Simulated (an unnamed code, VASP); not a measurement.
**CdO (Monteponite): VASP beside the unnamed code**

Wanted: the spread between two codes on one cell, functional and k mesh.

Main program and level: unnamed code; plane waves, with VASP 6.6.1 beside it; relaxation of cell and atoms at PBEsol.

### Step 1. The structure

Symmetry: Fm-3m, No. 225, cubic system. Conventional cell: a = 4.726 Å, b = 4.726 Å, c = 4.726 Å, α = 90.00°, β = 90.00°, γ = 90.00°. Nearest to Cd lie 6 O at 2.36 Å. Nearest to O lie 6 Cd at 2.36 Å. Farther neighbours and most contacts between anions are not listed.

As a file:

```cif
data_structure
_symmetry_space_group_name_H-M 'Fm-3m'
_symmetry_Int_Tables_number 225
_cell_length_a 4.7264
_cell_length_b 4.7264
_cell_length_c 4.7264
_cell_angle_alpha 90.000
_cell_angle_beta 90.000
_cell_angle_gamma 90.000
_cell_volume 105.58
loop_
_atom_site_label
_atom_site_type_symbol
_atom_site_symmetry_multiplicity
_atom_site_Wyckoff_symbol
_atom_site_fract_x
_atom_site_fract_y
_atom_site_fract_z
_atom_site_occupancy
Cd1 Cd 4 a 0.00000 0.00000 0.00000 1
O1 O 4 b 0.50000 0.00000 0.00000 1
```

### Step 2. VASP: relaxation of cell and atoms, PBEsol

The relaxed volume is the usual yardstick between codes: its relative difference is about their pressure difference at one cell divided by the bulk modulus.

Lines of VASP's logs that name or quote its potential files are left out.

File INCAR:

```
SYSTEM = CdO
PREC = Accurate
ENCUT = 560
EDIFF = 1E-07
NELM = 100
ISMEAR = 0
SIGMA = 0.05
LREAL = .FALSE.
ALGO = Normal
GGA = PS
NBANDS = 15
LORBIT = 11
LWAVE = .FALSE.
LCHARG = .FALSE.
KPAR = 4
IBRION = 2
NSW = 50
ISIF = 3
EDIFFG = -0.002
```

File POSCAR:

```
CdO
1.0
    0.0000000000      2.3631978041      2.3631978041
    2.3631978041      0.0000000000      2.3631978041
    2.3631978041      2.3631978041      0.0000000000
Cd O
1 1
Direct
    0.0000000000      0.0000000000      0.0000000000
    0.5000000000      0.5000000000      0.5000000000
```

File KPOINTS:

```
Automatic mesh
0
Gamma
12 12 12
0 0 0
```

PAW data sets: Cd and O (PBE family, release 64).

Run with:

```sh
$ mpirun -np 4 vasp_std
```

Numbers of over 12 decimals in the logs are rounded to 6 here.

What it wrote:

```text
[banner, memory and clock lines left out]
running    4 mpi-ranks, on    1 nodes
 distrk:  each k-point on    1 cores,    4 groups
 distr:  one band on    1 cores,    1 groups

 POSCAR found type information on POSCAR CdO
 POSCAR found :  2 types and       2 ions
|                                                                             |
|               ----> ADVICE to this user running VASP <----                  |
|                                                                             |
|     You enforced a specific xc type in the INCAR file but a different       |
|     [... a line on the potential file left out ...]
|     I HOPE YOU KNOW WHAT YOU ARE DOING!                                     |
|                                                                             |

 LDA part: xc-table for (Slater+PW92), standard interpolation
 POSCAR, INCAR and KPOINTS ok, starting setup
 FFT: planning ... GRIDC
 FFT: planning ... GRID_SOFT
 FFT: planning ... GRID
 WAVECAR not read
 entering main loop
       N       E                     dE             d eps       ncg     rms          rms(c)
DAV:   1     0.121191421225E+03    0.12119E+03   -0.10976E+04  2272   0.130E+03
DAV:   2    -0.620553458551E+01   -0.12740E+03   -0.11637E+03  2377   0.307E+02
DAV:   3    -0.100676646012E+02   -0.38621E+01   -0.38539E+01  2580   0.594E+01
DAV:   4    -0.100778189391E+02   -0.10154E-01   -0.10154E-01  2629   0.298E+00
DAV:   5    -0.100778469911E+02   -0.28052E-04   -0.28052E-04  2699   0.141E-01    0.969E+00
DAV:   6    -0.858199029828E+01    0.14959E+01   -0.45115E+00  2948   0.382E+01    0.880E+00
DAV:   7    -0.852829639218E+01    0.53694E-01   -0.59977E-01  2230   0.781E+00    0.457E+00
DAV:   8    -0.850687022543E+01    0.21426E-01   -0.11182E-01  2272   0.301E+00    0.637E-01
DAV:   9    -0.850316676863E+01    0.37035E-02   -0.75749E-03  2440   0.889E-01    0.137E-01
DAV:  10    -0.850312437378E+01    0.42395E-04   -0.11751E-03  2293   0.334E-01    0.525E-02
DAV:  11    -0.850314927255E+01   -0.24899E-04   -0.38162E-05  2657   0.637E-02    0.124E-02
DAV:  12    -0.850314744487E+01    0.18277E-05   -0.45455E-06  2725   0.286E-02    0.350E-03
DAV:  13    -0.850314733672E+01    0.10815E-06   -0.26129E-07  2391   0.594E-03    0.113E-03
DAV:  14    -0.850314728254E+01    0.54182E-07   -0.66662E-08  1360   0.248E-03
   1 F= -.85031473E+01 E0= -.85031040E+01  d E =-.850315E+01
 curvature:   0.00 expect dE= 0.000E+00 dE for cont linesearch  0.000E+00
 trial: gam= 0.00000 g(F)=  0.481E-59 g(S)=  0.649E-02 ort = 0.000E+00 (trialstep = 0.100E+01)
 search vector abs. value=  0.649E-02
 bond charge predicted
       N       E                     dE             d eps       ncg     rms          rms(c)
DAV:   1    -0.858658778285E+01   -0.83440E-01   -0.15219E+00  2265   0.168E+01    0.200E+00
DAV:   2    -0.851191942051E+01    0.74668E-01   -0.17047E-01  2279   0.552E+00    0.616E-01
DAV:   3    -0.850520648879E+01    0.67129E-02   -0.13931E-02  2489   0.229E+00    0.641E-01
DAV:   4    -0.850446843342E+01    0.73806E-03   -0.14922E-03  2335   0.387E-01    0.379E-01
DAV:   5    -0.850421199386E+01    0.25644E-03   -0.18406E-04  2286   0.153E-01    0.256E-02
DAV:   6    -0.850421567061E+01   -0.36768E-05   -0.20831E-05  2454   0.490E-02    0.153E-02
DAV:   7    -0.850421545926E+01    0.21135E-06   -0.13099E-06  2328   0.126E-02    0.392E-03
DAV:   8    -0.850421565912E+01   -0.19986E-06   -0.99159E-08  1731   0.354E-03    0.122E-03
DAV:   9    -0.850421565624E+01    0.28861E-08   -0.58945E-09  1178   0.746E-04
   2 F= -.85042157E+01 E0= -.85041728E+01  d E =-.106837E-02
 trial-energy change:   -0.001068  1 .order   -0.000997   -0.006486    0.004492
 step:   0.6002(harm=  0.5908)  dis= 0.00000  next Energy=    -8.505109 (dE=-0.196E-02)
 bond charge predicted
       N       E                     dE             d eps       ncg     rms          rms(c)
DAV:   1    -0.851819284169E+01   -0.13977E-01   -0.24463E-01  2265   0.680E+00    0.818E-01
DAV:   2    -0.850642461635E+01    0.11768E-01   -0.27286E-02  2258   0.217E+00    0.264E-01
DAV:   3    -0.850530455092E+01    0.11201E-02   -0.22718E-03  2503   0.905E-01    0.280E-01
DAV:   4    -0.850516789984E+01    0.13665E-03   -0.24316E-04  2328   0.156E-01    0.166E-01
DAV:   5    -0.850511493118E+01    0.52969E-04   -0.28393E-05  2272   0.627E-02    0.142E-02
DAV:   6    -0.850511442003E+01    0.51115E-06   -0.39388E-06  2461   0.215E-02    0.717E-03
DAV:   7    -0.850511446874E+01   -0.48711E-07   -0.26661E-07  2050   0.564E-03
   3 F= -.85051145E+01 E0= -.85050715E+01  d E =-.196719E-02
 curvature:  -0.30 expect dE=-0.669E-09 dE for cont linesearch -0.669E-09
 trial: gam= 0.00000 g(F)=  0.372E-62 g(S)=  0.227E-08 ort =-0.383E-05 (trialstep = 0.920E+00)
 search vector abs. value=  0.237E-08
 reached required accuracy - stopping structural energy minimisation
```

From OUTCAR (step 2):

```text
ion  position               nearest neighbor table
   1  0.000  0.000  0.000-   2 2.36   2 2.36   2 2.36   2 2.36   2 2.36   2 2.36
   2  0.500  0.500  0.500-   1 2.36   1 2.36   1 2.36   1 2.36   1 2.36   1 2.36

  LATTYP: Found a face centered cubic cell.
 ALAT       =     4.7263956082

 Subroutine GETGRP returns: Found 48 space group operations
 (whereof 48 operations were pure point group operations)

The static configuration has the point symmetry O_h .

 Found     72 irreducible k-points:

   k-points           NKPTS =     72   k-points in BZ     NKDIM =     72   number of bands    NBANDS=     15

   dimension x,y,z NGX =    28 NGY =   28 NGZ =   28
   dimension x,y,z NGXF=    56 NGYF=   56 NGZF=   56

   ENCUT  =  560.0 eV  41.16 Ry    6.42 a.u.   6.45  6.45  6.45*2*pi/ulx,y,z

   NELECT =      18.0000    total number of electrons

 k-points in reciprocal lattice and weights: Automatic mesh
   0.00000000  0.00000000  0.00000000       0.001
   0.08333333  0.00000000  0.00000000       0.005
   0.16666667  0.00000000  0.00000000       0.005
   0.25000000  0.00000000  0.00000000       0.005
   0.33333333  0.00000000  0.00000000       0.005
   0.41666667  0.00000000  0.00000000       0.005
   0.50000000  0.00000000  0.00000000       0.002
   0.08333333  0.08333333  0.00000000       0.003
   0.16666667  0.08333333  0.00000000       0.014
[...]
-0.33333333  0.50000000  0.16666667       0.007
  -0.25000000  0.50000000  0.25000000       0.003

 average (electrostatic) potential at core
       1 -37.6188       2 -72.0585

 E-fermi :   1.8924

 k-point     1 :       0.0000    0.0000    0.0000
  band No.  band energies     occupation
    ...
      6      -4.5073      2.00000
      7       0.4974      2.00000
      8       0.4974      2.00000
      9       0.4974      2.00000
     10       1.3018      2.00000
     11      16.6032      0.00000
     12      18.6947      0.00000
     13      18.6947      0.00000
     14      18.6947      0.00000
     15      19.8427      0.00000

 k-point     2 :       0.0833    0.0000    0.0000
  band No.  band energies     occupation
    ...
      5      -4.5585      2.00000
      6      -4.5585      2.00000
      7      -0.2367      2.00000
      8       0.5957      2.00000
      9       0.5957      2.00000
     10       2.1344      0.00000
     11      15.6779      0.00000
     12      18.0806      0.00000
     13      18.0806      0.00000
     14      18.1500      0.00000
    ...

 k-point     3 :       0.1667    0.0000    0.0000
  band No.  band energies     occupation
    ...
      5      -4.5956      2.00000
      6      -4.5956      2.00000
      7      -1.0725      2.00000
      8       0.8550      2.00000
      9       0.8550      2.00000
     10       3.2776      0.00000
     11      13.7868      0.00000
     12      16.8543      0.00000
     13      16.8543      0.00000
     14      18.1100      0.00000
    ...

  Total        0.0001770      0.0001770      0.0001770      0.0000000      0.0000000     -0.0000000
  in kB        0.0108839      0.0108839      0.0108839      0.0000000      0.0000000     -0.0000000
  external PRESSURE =       0.0108839 kB  Pullay stress =       0.0000000 kB

  energy-cutoff  :      560.00
  volume of cell :       26.05
      direct lattice vectors                 reciprocal lattice vectors
    -0.000000000  2.352955279  2.352955279    -0.212498726  0.212498726  0.212498726
     2.352955279 -0.000000000  2.352955279     0.212498726 -0.212498726  0.212498726
     2.352955279  2.352955279 -0.000000000     0.212498726  0.212498726 -0.212498726

 POSITION                                       TOTAL-FORCE (eV/Angst)
 -----------------------------------------------------------------------------------
      0.00000      0.00000      0.00000         0.000000      0.000000     -0.000000
      2.35296      2.35296      2.35296         0.000000      0.000000      0.000000
 -----------------------------------------------------------------------------------
    total drift:                                0.000000      0.000000      0.000000

  FREE ENERGIE OF THE ION-ELECTRON SYSTEM (eV)
  ---------------------------------------------------
  free  energy   TOTEN  =        -8.5051144687 eV

  energy  without entropy=       -8.5050284564  energy(sigma->0) =       -8.50507146

 reached required accuracy - stopping structural energy minimisation

 total charge
# of ion       s       p       d       tot
------------------------------------------
    1        0.339   0.260   9.646  10.245
    2        1.567   3.335   0.000   4.901
--------------------------------------------------
tot          1.905   3.595   9.646  15.146

[... 3 further parts left out ...]
```

CONTCAR:

```
CdO
   1.00000000000000
    -0.0000000000000000    2.3529552791482287    2.3529552791482287
     2.3529552791482287   -0.0000000000000000    2.3529552791482287
     2.3529552791482287    2.3529552791482287   -0.0000000000000000
  Cd              O
     1     1
Direct
     0.0000000000000000    0.0000000000000000    0.0000000000000000
     0.5000000000000000    0.5000000000000000    0.5000000000000000
```

The PAW data sets were made with PBE, which is usual practice but a small mismatch for other functionals. The run keeps the 48 symmetry operations of its start, so it cannot find a distortion of lower symmetry.

### Step 3. The unnamed code: relaxation of cell and atoms, PBEsol

The unnamed code runs on its default PAW (the set named soft_2) files.

The same cell, functional, mesh and smearing now go to the unnamed code, which takes its cutoff from its data sets.

File input.yaml:

```yaml
crystal:
  lattice:
    - [0.0, 2.3631978041, 2.3631978041]
    - [2.3631978041, 0.0, 2.3631978041]
    - [2.3631978041, 2.3631978041, 0.0]
  atoms:
    - { symbol: Cd, position: [0.0, 0.0, 0.0] }
    - { symbol: O, position: [0.5, 0.5, 0.5] }
hamiltonian:
  xc: pbesol
  pseudopotentials: { kind: paw }
kpoints:
  mp_grid: { grid: [12, 12, 12] }
scf:
  occupations: { method: gaussian, width: 0.05 }
relax:
  f_tol: 0.01
  max_steps: 60
  cell: { stress_tol: 0.05 }
output:
  forces: true
  stress: true
```

Run with:

```sh
$ dft run input.yaml --threads 4 --pin off --max-ram 9216MiB --backend cpu --events-out ev --progress --plain --runs-dir out
```

What it wrote:

```text
Engine: dft, aarch64-unknown-linux-gnu
Pseudopotentials: kind: paw
Pseudopotential: Cd, paw, valence charge 20, recommended cutoff 420 eV (normal), Cd.paw
Pseudopotential: O, paw, valence charge 6, recommended cutoff 420 eV (normal), O.paw
Functional definition: PBEsol
  exchange = pbesol_x
  correlation = pbesol_c
Crystal: 2 atoms, lattice volume = 26.396 Å³
Basis set: ecut = 420 eV, 531 PW (Γ), exchange–correlation on 48×48×48 points (8 copies of the dense FFT grid, shifted against one another)
Bands: 17, of which v1, the nominal top of the filled ones, is band 13 counted from 1 (12 counted from 0)
Symmetry: 48 space group operations
Space group: Fm-3m (ITA 225), of the structure as read, at distance tolerance 3.0e-5 Å
k-points: 72 of 1728
Non-local potential: Cd, projectors of the file, l = 0: 3, l = 1: 2, l = 2: 2, l = 3: 1
Non-local potential: O, projectors of the file, l = 0: 2, l = 1: 2, l = 2: 1
PAW form: soft (Blöchl's): semilocal exchange-correlation on the pseudo side does not see the compensation charge
PAW frozen core: Cd, regenerated for the run's functional, and the local potential with it (the file was generated under x = pbe(κ = 0.804, μ = 0.219515), c = pbe(β = 0.066725))
PAW frozen core: O, regenerated for the run's functional, and the local potential with it (the file was generated under x = pbe(κ = 0.804, μ = 0.219515), c = pbe(β = 0.066725))
PAW one-centre angular grid: Cd, 590 points (default); XC on 64 Gauss nodes
PAW one-centre angular grid: O, 110 points (default); XC on 64 Gauss nodes
Initial density: superposition of atomic densities (neutral atoms: chi_scale 0, normalization atom), corrected by the library's trained network
Initial wavefunctions: pseudopotential atomic-orbital guess
Functional: x = pbesol(κ = 0.804, μ = 0.123457), c = pbesol(β = 0.046)
SCF iter   1: F=—  HF=-8744.493561 eV  |F-HF|=—  |Δ(HF+E_count)|=         —  Δρ=1.63e-2  dr2=5.99e-2  ethr=1.77e-3  ⟨swp⟩=5.1  Hψ=5480  notcnv=0
preconditioner: auto → none  [insulator: Δε(μ)=0.181 eV  Ē_g=15.105 eV  σ=0.050 eV  W_gap=0.92  n_scr=14 (ndim 8)  ℏωp=30.7 eV  f_vac=0.002  D(μ)=0.07/eV (n_scr^D=0)  ε∞_Penn≈5.1]
SCF iter   2: F=—  HF=-8744.480408 eV  |F-HF|=—  |Δ(HF+E_count)|=   1.32e-2  Δρ=5.57e-3  dr2=8.82e-3  ethr=2.30e-4  ⟨swp⟩=2.0  Hψ=2083  notcnv=0
SCF iter   3: F=—  HF=-8744.478469 eV  |F-HF|=—  |Δ(HF+E_count)|=   1.94e-3  Δρ=1.47e-3  dr2=3.54e-4  ethr=3.39e-5  ⟨swp⟩=2.1  Hψ=1651  notcnv=0
SCF iter   4: F=—  HF=-8744.478354 eV  |F-HF|=—  |Δ(HF+E_count)|=   1.15e-4  Δρ=3.98e-4  dr2=2.12e-5  ethr=1.36e-6  ⟨swp⟩=2.7  Hψ=2298  notcnv=0
SCF iter   5: F=—  HF=-8744.478352 eV  |F-HF|=—  |Δ(HF+E_count)|=   1.93e-6  Δρ=2.47e-5  dr2=6.84e-8  ethr=8.14e-8  ⟨swp⟩=2.1  Hψ=1858  notcnv=0
SCF iter   6: F=-8744.478353 eV  HF=-8744.478353 eV  |F-HF|=1.89e-9  |Δ(HF+E_count)|=   3.45e-8  Δρ=5.23e-6  dr2=4.49e-9  ethr=2.63e-10  ⟨swp⟩=2.0  Hψ=4311  notcnv=0
SCF 1 converged in 6 iterations: F = -8744.478353 eV  dr2 = 4.49e-9
  greatest PAW one-centre occupation: 1.000 electrons in one spin orbital (limit 2), on the Cd atom at site 0 (counted from 0), in its partial waves of l = 0
relax step   1: F+E_penalty+E_count = -8744.47835251 eV  Δ(F+E_penalty+E_count) = +0.000e0 eV  max|allowed force component| = 6.870e-30 eV/Å  Δτ_max = 0.0000 Å  P = -3.169 GPa  Ω = 26.396 Å³  (6 SCF iters, dr2 threshold 1.00e-7 eV, accepted)
[...]
relax step   2: F+E_penalty+E_count = -8744.48625305 eV  Δ(F+E_penalty+E_count) = -7.901e-3 eV  max|allowed force component| = 3.846e-30 eV/Å  Δτ_max = 0.0000 Å  P = +0.872 GPa  Ω = 25.663 Å³  energy of the carried Pulay correction = +2.415e-3 eV  (6 SCF iters, dr2 threshold 2.00e-7 eV, accepted)
[...]
relax step   3: F+E_penalty+E_count = -8744.48613939 eV  Δ(F+E_penalty+E_count) = +1.137e-4 eV  max|allowed force component| = 2.695e-29 eV/Å  Δτ_max = 0.0000 Å  P = -0.034 GPa  Ω = 25.818 Å³  energy of the carried Pulay correction = +1.899e-3 eV  (6 SCF iters, dr2 threshold 2.00e-7 eV, accepted)
[...]
relax step   4: F+E_penalty+E_count = -8744.48444305 eV  Δ(F+E_penalty+E_count) = +1.696e-3 eV  max|allowed force component| = 2.577e-29 eV/Å  Δτ_max = 0.0000 Å  P = -0.135 GPa  Ω = 25.818 Å³  stress off target by 1.35e-1 GPa  SCF on the basis re-selected at this cell (its energy is not comparable with the rows above)  (6 SCF iters)
[...]
relax step   5: F+E_penalty+E_count = -8744.48452965 eV  Δ(F+E_penalty+E_count) = -8.660e-5 eV  max|allowed force component| = 3.829e-30 eV/Å  Δτ_max = 0.0000 Å  P = -0.003 GPa  Ω = 25.795 Å³  energy of the carried Pulay correction = +7.665e-5 eV  (6 SCF iters, dr2 threshold 4.55e-8 eV, accepted)
[...]
relax step   6: F+E_penalty+E_count = -8744.48452125 eV  Δ(F+E_penalty+E_count) = +8.395e-6 eV  max|allowed force component| = 5.654e-30 eV/Å  Δτ_max = 0.0000 Å  P = -0.005 GPa  Ω = 25.795 Å³  stress off target by 5.00e-3 GPa  SCF on the basis re-selected at this cell (its energy is not comparable with the rows above)  (6 SCF iters)
basis re-selected at this cell: Δ(F+E_penalty+E_count) = +8.395e-6 eV, ΔP = -0.002 GPa vs the last step (what re-selecting the basis moved, of the pressure what is left beyond the Pulay correction that the steps carried, after the strain that the cell walked since its last selection, with what the two solves' SCF thresholds leave and, on support functions, any second-order correction that the steps lacked; it is no m [...]
SCF converged after 6 iterations
Free energy (F): -8744.484521 eV
Harris-Foulkes:  -8744.484521 eV  (|F-HF|=1.82e-12)
Internal energy: -8744.484436 eV  (E = F + TS)
E sigma→0 (E₀):  -8744.484479 eV
Entropy (-TS):   -0.000085 eV (-0.043 meV/atom)
Fermi energy:    12.702687 eV
--- Per-component energies (eV) ---
  E_band       = -352.015183
  E_kinetic    = 678.923691
  E_local      = -3024.489108  (includes V_loc(G=0)·N_el)
  E_nonlocal   = 87.247152
  E_hartree    = 1399.169135
  E_xc         = -247.833078
  E_vxc        = -313.939920  (∫ρ·V_xc dr)
  E_paw        = -4167.828611  (= ΣΔE_a)
  E_vpaw       = -578.097636  (= ΣTr[D̂ρ^β])
  E_aug_tail   = 0.002369  (compensation charges beyond the density's cutoff)
  E_ewald      = -3470.053233
  E_core_change = 0.377248  (= ΣΔE_core)
  E_smearing   = -0.000085  (= −TS)
  E_closure    = -0.000000  (closes the sum)
  Σ components = -8744.484521   (vs F -8744.484521, Δ=0.00e0)
--- Forces (eV/Å), atoms counted from 1 ---
  atom   1  Cd    -0.00000000     0.00000000     0.00000000
  atom   2  O      0.00000000     0.00000000    -0.00000000
  max |Σ_I F_I| component: 9.73e-30 eV/Å
--- Stress (GPa, compression-positive) ---
       -0.004999       0.000000      -0.000000
        0.000000      -0.004999       0.000000
       -0.000000       0.000000      -0.004999
  P = ⅓ Tr σ = -0.0050 GPa (-0.050 kbar)
--- Relaxed structure (4 steps of the walk, 4 accepted, 2 SCFs on fresh bases) ---
  F+E_penalty+E_count = -8744.48452125 eV   max|allowed force component| = 5.654e-30 eV/Å   (the final SCF, on the basis selected at the relaxed cell)
  cell:  # Å, volume = 25.7947 Å³
    - [0, 2.345131, 2.345131]
    - [2.345131, 0, 2.345131]
    - [2.345131, 2.345131, 0]
  atoms:
    - { symbol: Cd, position: [0, 0, 0] }
    - { symbol: O, position: [0.5, 0.5, 0.5] }
```

The job ended after 3.2 s (4 threads of Arm Neoverse V1, shared host; peak memory 0.32 GiB).

### Step 4. Side by side

Known differences besides the PAW data sets themselves: both relaxations stop at a tolerance, which leaves soft axes loose, and VASP keeps its plane-wave basis; the data sets hold 26 valence electrons in the unnamed code (default PAW (the set named soft_2) files) and 18 in VASP; the cutoff is 420 eV in the unnamed code and 560 eV in VASP; the unnamed code makes its cores anew for this functional, VASP keeps those of its PBE data sets; VASP leaves aspherical gradient terms in its spheres out (LASPH is not set), the unnamed code keeps them; the unnamed code adds a Pulay correction to the stress that steers its cell, VASP none. Total energies have different zeros and are not compared.

Both answers:

```csv
quantity,unnamed code,VASP,difference
volume (Å³),25.79,26.05,-0.99 %
"edge a after relaxation, in the typed setting (Å)",3.317,3.328,-0.33 %
```

The walks stopped with 0.00 GPa left in the unnamed code and 0.00 GPa in VASP; each walk ends within a tolerance, so the volume difference is uncertain by about these residues over the bulk modulus, most in soft cells.

### Step 5. What came out

```json
{
 "difference in volume (relaxation of cell and atoms, PBEsol)": "-0.99 %"
}
```

In words: The difference in volume is -0.99 % (relaxation of cell and atoms, PBEsol), within the 1.2 % picked in this series as the mark of a large difference, as far as the stopping tolerances let one tell. How closely two codes agree says nothing of how well the functional describes the real material.

[Lines on the potential files, build, host, timing and source positions are cut from VASP's logs without a mark.]

[Logs are printed without paths, hosts, clocks, repeated set-up lines and the standing remarks that a program may print on its own settings, such as how far it seeks lower states.]

[Hosts, paths, dates, database ids (printed as entryN), source tags and the programs' standing remarks are cut or masked in the printed files.]
